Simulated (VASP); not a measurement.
# K3Li (Fm-3m) in VASP: notebook, part 2 of 3

VASP 6.6.1. The steps go on from the part before.

## (3) Single point, LDA

This run uses another cell than the first one, of 59.76 Å³/atom, 1.024 times its volume.

INCAR

```
SYSTEM = K3Li
PREC = Accurate
ENCUT = 520
EDIFF = 1E-6
ISMEAR = 1
SIGMA = 0.1
LREAL = .FALSE.
LASPH = .TRUE.
NELM = 80
ALGO = Normal
ISIF = 2
LWAVE = .FALSE.
LCHARG = .FALSE.
GGA = CA
NBANDS = 23
```

KPOINTS

```
regular mesh
0
G
  4 4 4
  0 0 0
```

POSCAR

```
K3Li
1.0
    0.0000000000      4.9259496974      4.9259496974
    4.9259496974      0.0000000000      4.9259496974
    4.9259496974      4.9259496974      0.0000000000
K Li
3 1
Direct
    0.2500000000      0.2500000000      0.2500000000
    0.7500000000      0.7500000000      0.7500000000
    0.5000000000      0.5000000000      0.5000000000
    0.0000000000      0.0000000000      0.0000000000
```

Potentials or basis: VASP PAW LDA potentials, release 64 (K_sv, Li_sv).

The run is started by

```bash
cat potpaw_LDA.64/K_sv/POTCAR potpaw_LDA.64/Li_sv/POTCAR > POTCAR
mpirun -np 1 vasp_std > vasp.out
```

OUTCAR:

```text
SYSTEM = K3Li
   PREC = Accurate
   ENCUT = 520
   EDIFF = 1E-6
   ISMEAR = 1
   LREAL = .FALSE.
   LASPH = .TRUE.
   NELM = 80
   ISIF = 2
   GGA = CA

 ion  position               nearest neighbor table
   1  0.250  0.250  0.250-
   2  0.750  0.750  0.750-
   3  0.500  0.500  0.500-
   4  0.000  0.000  0.000-

  LATTYP: Found a face centered cubic cell.
 ALAT       =     9.8518993948

  Lattice vectors:

 A1 = (   0.0000000000,   4.9259496974,   4.9259496974)
 A2 = (   4.9259496974,   0.0000000000,   4.9259496974)
 A3 = (   4.9259496974,   4.9259496974,   0.0000000000)

Analysis of symmetry for initial positions (statically):
=====================================================================
 Subroutine PRICEL returns:
 Original cell was already a primitive cell.

 Routine SETGRP: Setting up the symmetry group for a
 face centered cubic supercell.

 Subroutine GETGRP returns: Found 48 space group operations
 (whereof 48 operations were pure point group operations)
 out of a pool of 48 trial point group operations.

The static configuration has the point symmetry O_h .

Analysis of symmetry for dynamics (positions and initial velocities):
=====================================================================
 Subroutine PRICEL returns:
 Original cell was already a primitive cell.

 Routine SETGRP: Setting up the symmetry group for a
 face centered cubic supercell.

 Subroutine GETGRP returns: Found 48 space group operations
 (whereof 48 operations were pure point group operations)
 out of a pool of 48 trial point group operations.

The dynamic configuration has the point symmetry O_h .

[... 98 lines left out ...]
   EMIN   =  10.00;   EMAX   =-10.00  energy-range for DOS
   EFERMI =   0.00;   METHOD = LEGACY
   ISMEAR =     1;   SIGMA  =   0.10  broadening in eV -4-tet -1-fermi 0-gaus
   EFERMI_NEDOS =   21; number of points for ismear=-14 and -15
   IALGO  =     38    algorithm
   IMIX   =      4    mixing-type and parameters
     AMIX     =   0.40;   BMIX     =  1.00
     AMIX_MAG =   1.60;   BMIX_MAG =  1.00
  volume/ion in A,a.u.               =      59.76       403.31
  Fermi-wavevector in a.u.,A,eV,Ry     =   0.819625  1.548867  9.140195  0.671785
  Thomas-Fermi vector in A             =   1.930463
   LORBIT       =      0    0 simple, 1 ext, 2 COOP (PROOUT), +10 PAW based schemes
   GGA     = CA    functional components
   LHFCALC =     F    Hartree Fock is set to
   AEXX    =    0.0000 exact exchange contribution
   IVDW    =     0    specifies the selected vdW correction
   LEPSILON=     F    determine dielectric tensor
   LRPA    =     F    only Hartree local field effects (RPA)
 non-spin polarized calculation
 Methfessel and Paxton  Order N= 1 SIGMA  =   0.10
  energy-cutoff  :      520.00
  volume of cell :      239.06
 maximum number of plane-waves:      6476
 NGX is ok and might be reduce to    54
   NGX = 25   NGY = 25   NGZ = 25

 number of electron      30.0000002 magnetization

 Free energy of the ion-electron system (eV)
  ---------------------------------------------------
  ext. energy  EPLUGINS =         0.00000000
  ---------------------------------------------------
  free energy    TOTEN  =        -5.07032488 eV

  energy without entropy =       -5.07144387  energy(sigma->0) =       -5.07069788

 E-fermi :  -0.2346     XC(G=0):  -6.0591

 val. band max:       -0.3604632036   @ k =  -0.2500   0.2500   0.0000
 cond. band min:      -0.2027044111   @ k =  -0.2500   0.2500   0.0000
 fundamental gap:      0.1577587925
 Fermi energy:        -0.2345708829

 k-point     1 :       0.0000    0.0000    0.0000
  band No.  band energies     occupation
      1     -47.2909      2.00000
      2     -32.0346      2.00000
      3     -31.8954      2.00000
      4     -31.8937      2.00000
      5     -15.7625      2.00000
      6     -15.7625      2.00000
[... 197 lines left out ...]
     22       3.2241      0.00000
     23       3.3422      0.00000

------------------------ aborting loop because EDIFF is reached ----------------------------------------

  FORCE on cell =-STRESS in cart. coord.  units (eV):
  Direction    XX          YY          ZZ          XY          YZ          ZX
  --------------------------------------------------------------------------------------
  -------------------------------------------------------------------------------------
  Total       -0.9703885     -0.9703885     -0.9703885      0.0000000     -0.0000000      0.0000000
  in kB       -6.5036371     -6.5036371     -6.5036371      0.0000000     -0.0000000      0.0000000
  external PRESSURE =      -6.5036371 kB  Pullay stress =       0.0000000 kB

 VOLUME and BASIS-vectors are now :
 -----------------------------------------------------------------------------
  energy-cutoff  :      520.00
  volume of cell :      239.06
      direct lattice vectors                 reciprocal lattice vectors
     0.000000000  4.925949697  4.925949697    -0.101503270  0.101503270  0.101503270
     4.925949697  0.000000000  4.925949697     0.101503270 -0.101503270  0.101503270
     4.925949697  4.925949697  0.000000000     0.101503270  0.101503270 -0.101503270

 POSITION                                       TOTAL-FORCE (eV/Angst)
 -----------------------------------------------------------------------------------
      2.46297      2.46297      2.46297         0.000000      0.000000      0.000000
      7.38892      7.38892      7.38892        -0.000000     -0.000000     -0.000000
      4.92595      4.92595      4.92595         0.000000      0.000000      0.000000
      0.00000      0.00000      0.00000         0.000000      0.000000      0.000000
 -----------------------------------------------------------------------------------
    total drift:                                0.000000      0.000000      0.000000

  FREE ENERGIE OF THE ION-ELECTRON SYSTEM (eV)
  ---------------------------------------------------
  free  energy   TOTEN  =        -5.0703248790 eV

  energy  without entropy=       -5.0714438726  energy(sigma->0) =       -5.07069788
```

stdout:

```text
POSCAR found type information on POSCAR K Li
 POSCAR found :  2 types and       4 ions
 scaLAPACK will be used
 LDA part: xc-table for (Slater(with rela. corr.)+CA(PZ))
 , standard interpolation
 POSCAR, INCAR and KPOINTS ok, starting setup
 FFT: planning ... GRIDC
 FFT: planning ... GRID_SOFT
 FFT: planning ... GRID
 WAVECAR not read
 entering main loop
```

It took 26 s on 1 thread of Intel Xeon 6975P-C (Granite Rapids), shared host; peak memory 0.29 GiB.

Results:

```yaml
Free_energy: -5.0703 eV
Band_gap_on_the_k_mesh: none (metal or under the smearing width)
```

Levels at points of the mesh, in eV from the Fermi level:
| k point | band 12 | band 13 | band 14 | band 15 | band 16 | band 17 | band 18 | band 19 |
| --- | --- | --- | --- | --- | --- | --- | --- | --- |
| (0.00, 0.00, 0.00) | -15.36 | -15.36 | -2.35 | 1.23 | 1.23 | 1.23 | 2.06 | 2.06 |
| (0.50, 0.00, 0.00) | -15.37 | -15.37 | -1.14 | -1.11 | 1.04 | 1.04 | 1.82 | 1.82 |
| (0.50, 0.50, 0.00) | -15.37 | -15.37 | -0.78 | -0.75 | 0.43 | 0.69 | 0.69 | 0.82 |

Caveat: the cutoff is under 1.25 times the usual one of these potentials, so pressure, stress and relaxed cells hold a basis-set (Pulay) error.

## (4) Single point, LDA

This run uses another cell than the first one, of 61.19 Å³/atom, 1.049 times its volume.

INCAR

```
ALGO     = Normal         # electronic algorithm
EDIFF    = 1E-6           # SCF threshold, eV
ENCUT    = 520            # plane-wave cutoff, eV
GGA      = CA             # functional
ISIF     = 2              # what is computed and relaxed
ISMEAR   = 1              # smearing method
LASPH    = True           # aspherical terms in the spheres
LCHARG   = False          # write CHGCAR
LREAL    = False          # projectors in reciprocal space
LWAVE    = False          # write WAVECAR
NBANDS   = 23             # bands
NELM     = 60             # most SCF steps
PREC     = Accurate       # precision mode
SIGMA    = 0.1            # smearing width, eV
```

KPOINTS

```
k-points
0
Gamma
  4 4 4
```

POSCAR

```
K3Li
1.0
    0.0000000000      4.9647382999      4.9647382999
    4.9647382999      0.0000000000      4.9647382999
    4.9647382999      4.9647382999      0.0000000000
K Li
3 1
Direct
    0.2500000000      0.2500000000      0.2500000000
    0.7500000000      0.7500000000      0.7500000000
    0.5000000000      0.5000000000      0.5000000000
    0.0000000000      0.0000000000      0.0000000000
```

Potentials or basis: VASP PAW LDA potentials, release 64 (K_sv, Li_sv).

The run is started by

```bash
cat potpaw_LDA.64/K_sv/POTCAR potpaw_LDA.64/Li_sv/POTCAR > POTCAR
mpirun -np 1 vasp_std > vasp.out
```

OUTCAR:

```text
EDIFF = 1E-6
   ENCUT = 520
   GGA = CA
   ISIF = 2
   ISMEAR = 1
   LASPH = True
   LREAL = False
   NELM = 60
   PREC = Accurate

 ion  position               nearest neighbor table
   1  0.250  0.250  0.250-
   2  0.750  0.750  0.750-
   3  0.500  0.500  0.500-
   4  0.000  0.000  0.000-

  LATTYP: Found a face centered cubic cell.
 ALAT       =     9.9294765998

  Lattice vectors:

 A1 = (   0.0000000000,   4.9647382999,   4.9647382999)
 A2 = (   4.9647382999,   0.0000000000,   4.9647382999)
 A3 = (   4.9647382999,   4.9647382999,   0.0000000000)

Analysis of symmetry for initial positions (statically):
=====================================================================
 Subroutine PRICEL returns:
 Original cell was already a primitive cell.

 Routine SETGRP: Setting up the symmetry group for a
 face centered cubic supercell.

 Subroutine GETGRP returns: Found 48 space group operations
 (whereof 48 operations were pure point group operations)
 out of a pool of 48 trial point group operations.

The static configuration has the point symmetry O_h .

Analysis of symmetry for dynamics (positions and initial velocities):
=====================================================================
 Subroutine PRICEL returns:
 Original cell was already a primitive cell.

 Routine SETGRP: Setting up the symmetry group for a
 face centered cubic supercell.

 Subroutine GETGRP returns: Found 48 space group operations
 (whereof 48 operations were pure point group operations)
 out of a pool of 48 trial point group operations.

[... 99 lines left out ...]
   NUPDOWN=      -1.0000    fix difference up-down
   EMIN   =  10.00;   EMAX   =-10.00  energy-range for DOS
   EFERMI =   0.00;   METHOD = LEGACY
   ISMEAR =     1;   SIGMA  =   0.10  broadening in eV -4-tet -1-fermi 0-gaus
   EFERMI_NEDOS =   21; number of points for ismear=-14 and -15
   IALGO  =     38    algorithm
   IMIX   =      4    mixing-type and parameters
     AMIX     =   0.40;   BMIX     =  1.00
     AMIX_MAG =   1.60;   BMIX_MAG =  1.00
  volume/ion in A,a.u.               =      61.19       412.91
  Fermi-wavevector in a.u.,A,eV,Ry     =   0.813222  1.536766  8.997932  0.661329
  Thomas-Fermi vector in A             =   1.922907
   LORBIT       =      0    0 simple, 1 ext, 2 COOP (PROOUT), +10 PAW based schemes
   GGA     = CA    functional components
   LHFCALC =     F    Hartree Fock is set to
   AEXX    =    0.0000 exact exchange contribution
   IVDW    =     0    specifies the selected vdW correction
   LEPSILON=     F    determine dielectric tensor
   LRPA    =     F    only Hartree local field effects (RPA)
 non-spin polarized calculation
 Methfessel and Paxton  Order N= 1 SIGMA  =   0.10
  energy-cutoff  :      520.00
  volume of cell :      244.75
 maximum number of plane-waves:      6620
 NGX is ok and might be reduce to    54
   NGX = 27   NGY = 27   NGZ = 27

 number of electron      30.0000003 magnetization

 Free energy of the ion-electron system (eV)
  ---------------------------------------------------
  ext. energy  EPLUGINS =         0.00000000
  ---------------------------------------------------
  free energy    TOTEN  =        -5.04678927 eV

  energy without entropy =       -5.04792300  energy(sigma->0) =       -5.04716718

 E-fermi :  -0.2855     XC(G=0):  -5.9989

 val. band max:       -0.4094940014   @ k =  -0.2500   0.2500   0.0000
 cond. band min:      -0.2536163025   @ k =  -0.2500   0.2500   0.0000
 fundamental gap:      0.1558776989
 Fermi energy:        -0.2854708013

 k-point     1 :       0.0000    0.0000    0.0000
  band No.  band energies     occupation
      1     -47.3803      2.00000
      2     -32.0944      2.00000
      3     -31.9639      2.00000
      4     -31.9624      2.00000
      5     -15.8204      2.00000
      6     -15.8204      2.00000
[... 197 lines left out ...]
     22       3.1592      0.00000
     23       3.2645      0.00000

------------------------ aborting loop because EDIFF is reached ----------------------------------------

  FORCE on cell =-STRESS in cart. coord.  units (eV):
  Direction    XX          YY          ZZ          XY          YZ          ZX
  --------------------------------------------------------------------------------------
  -------------------------------------------------------------------------------------
  Total       -1.0966623     -1.0966623     -1.0966623      0.0000000      0.0000000     -0.0000000
  in kB       -7.1790077     -7.1790077     -7.1790077      0.0000000      0.0000000     -0.0000000
  external PRESSURE =      -7.1790077 kB  Pullay stress =       0.0000000 kB

 VOLUME and BASIS-vectors are now :
 -----------------------------------------------------------------------------
  energy-cutoff  :      520.00
  volume of cell :      244.75
      direct lattice vectors                 reciprocal lattice vectors
     0.000000000  4.964738300  4.964738300    -0.100710243  0.100710243  0.100710243
     4.964738300  0.000000000  4.964738300     0.100710243 -0.100710243  0.100710243
     4.964738300  4.964738300  0.000000000     0.100710243  0.100710243 -0.100710243

 POSITION                                       TOTAL-FORCE (eV/Angst)
 -----------------------------------------------------------------------------------
      2.48237      2.48237      2.48237         0.000000      0.000000     -0.000000
      7.44711      7.44711      7.44711        -0.000000     -0.000000      0.000000
      4.96474      4.96474      4.96474         0.000000      0.000000     -0.000000
      0.00000      0.00000      0.00000         0.000000      0.000000     -0.000000
 -----------------------------------------------------------------------------------
    total drift:                                0.000000      0.000000      0.000000

  FREE ENERGIE OF THE ION-ELECTRON SYSTEM (eV)
  ---------------------------------------------------
  free  energy   TOTEN  =        -5.0467892731 eV

  energy  without entropy=       -5.0479230022  energy(sigma->0) =       -5.04716718
```

OSZICAR:

```text
N       E                     dE             d eps       ncg     rms          rms(c)
DAV:   1     0.216398643249E+03    0.21640E+03   -0.11982E+04   368   0.108E+03
DAV:   2     0.131985322383E+02   -0.20320E+03   -0.19757E+03   446   0.329E+02
DAV:   3    -0.371563117106E+01   -0.16914E+02   -0.16778E+02   616   0.668E+01
DAV:   4    -0.504495696243E+01   -0.13293E+01   -0.13254E+01   602   0.191E+01
DAV:   5    -0.508564873862E+01   -0.40692E-01   -0.40691E-01   561   0.288E+00    0.398E+00
DAV:   6    -0.506015205888E+01    0.25497E-01   -0.25987E-02   499   0.887E-01    0.256E+00
DAV:   7    -0.504523296248E+01    0.14919E-01   -0.65218E-02   585   0.810E-01    0.240E-01
DAV:   8    -0.504680156724E+01   -0.15686E-02   -0.17129E-02   531   0.544E-01    0.124E-01
DAV:   9    -0.504678853352E+01    0.13034E-04   -0.37063E-04   617   0.105E-01    0.716E-02
DAV:  10    -0.504678661295E+01    0.19206E-05   -0.66936E-05   634   0.490E-02    0.196E-02
DAV:  11    -0.504678878274E+01   -0.21698E-05   -0.90006E-06   506   0.180E-02    0.483E-03
DAV:  12    -0.504678927307E+01   -0.49033E-06   -0.14851E-06   442   0.431E-03
   1 F= -.50467893E+01 E0= -.50471672E+01  d E =0.113373E-02
```

stdout:

```text
POSCAR found type information on POSCAR K Li
 POSCAR found :  2 types and       4 ions
 scaLAPACK will be used
 LDA part: xc-table for (Slater(with rela. corr.)+CA(PZ))
 , standard interpolation
 POSCAR, INCAR and KPOINTS ok, starting setup
 FFT: planning ... GRIDC
 FFT: planning ... GRID_SOFT
 FFT: planning ... GRID
 WAVECAR not read
 entering main loop
```

Wall time 24 s (1 thread of Intel Xeon 6975P-C (Granite Rapids), shared host); peak memory 0.3 GiB.

What came out:

* Free energy: -5.0468 eV
* Band gap on the k mesh: none (metal or under the smearing width)

Levels at points of the mesh, in eV from the Fermi level:
| k point | band 13 | band 14 | band 15 | band 16 | band 17 | band 18 |
| --- | --- | --- | --- | --- | --- | --- |
| (0.00, 0.00, 0.00) | -15.38 | -2.32 | 1.23 | 1.23 | 1.23 | 2.05 |
| (0.50, 0.00, 0.00) | -15.38 | -1.13 | -1.10 | 1.04 | 1.04 | 1.80 |
| (0.50, 0.50, 0.00) | -15.38 | -0.77 | -0.74 | 0.43 | 0.68 | 0.68 |

Caveat: the cutoff is under 1.25 times the usual one of these potentials, so pressure, stress and relaxed cells hold a basis-set (Pulay) error.

[end of part 2 of 3]
